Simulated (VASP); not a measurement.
Wanted: the native input for a VASP 6.6.1 run.

* Task: md scan
* Functional: PBEsol
* Potentials or basis: VASP PAW PBE potentials, release 64 (Na_pv, H)
* Cutoff: 300 eV
* k mesh: 4 × 4 × 4
* Occupations: gaussian, width 0.03 eV
* Spin: no spin polarisation
* Mode name: optical mode at Gamma along x
* Step ang: 0.02
* Start ang: -0.08
* Mode mass amu: 0.96566
* Ladder: scan
* Ladder role: point
* Ladder axis: ENCUT
* Ladder value: 300
* Further INCAR settings: ALGO = Normal; EDIFF = 1e-07; ISYM = 0; IBRION = 0; POTIM = 1; NSW = 9

The structure of NaH lies in POSCAR:

```
NaH
1.0
    0.0000000000      2.4400000000      2.4400000000
    2.4400000000      0.0000000000      2.4400000000
    2.4400000000      2.4400000000      0.0000000000
Na H
1 1
Direct
    0.0006885886     -0.0006885886     -0.0006885886
    0.4842951460      0.5157048540      0.5157048540

    0.0008400781   0.0000000000   0.0000000000
   -0.0191599219   0.0000000000   0.0000000000
```

These files were run (other wordings do the same):

INCAR

```
  GGA = PS
  PREC = Accurate
  ENCUT = 300
  EDIFF = 1E-7
  ALGO = Normal
  LREAL = False
  LASPH = True
  ISMEAR = 0
  SIGMA = 0.03
  ISYM = 0
  LWAVE = False
  LCHARG = False
  IBRION = 0
  SMASS = -2
  POTIM = 1
  NSW = 9
  NELMIN = 4
  KPAR = 2
```

KPOINTS

```
Automatic mesh
0
Gamma
  4 4 4
  0 0 0
```

Potentials or basis: VASP PAW PBE potentials, release 64 (Na_pv, H).

Launch:

```bash
$ cat potpaw_PBE.64/Na_pv/POTCAR potpaw_PBE.64/H/POTCAR > POTCAR
$ mpirun -np 2 vasp_std > vasp.out
```

It took 6.4 s on 2 MPI ranks on Intel(R) Xeon(R) Platinum 8375C CPU @ 2.90GHz (Ice Lake), with other jobs on the host, peak memory 0.13 GiB a rank.
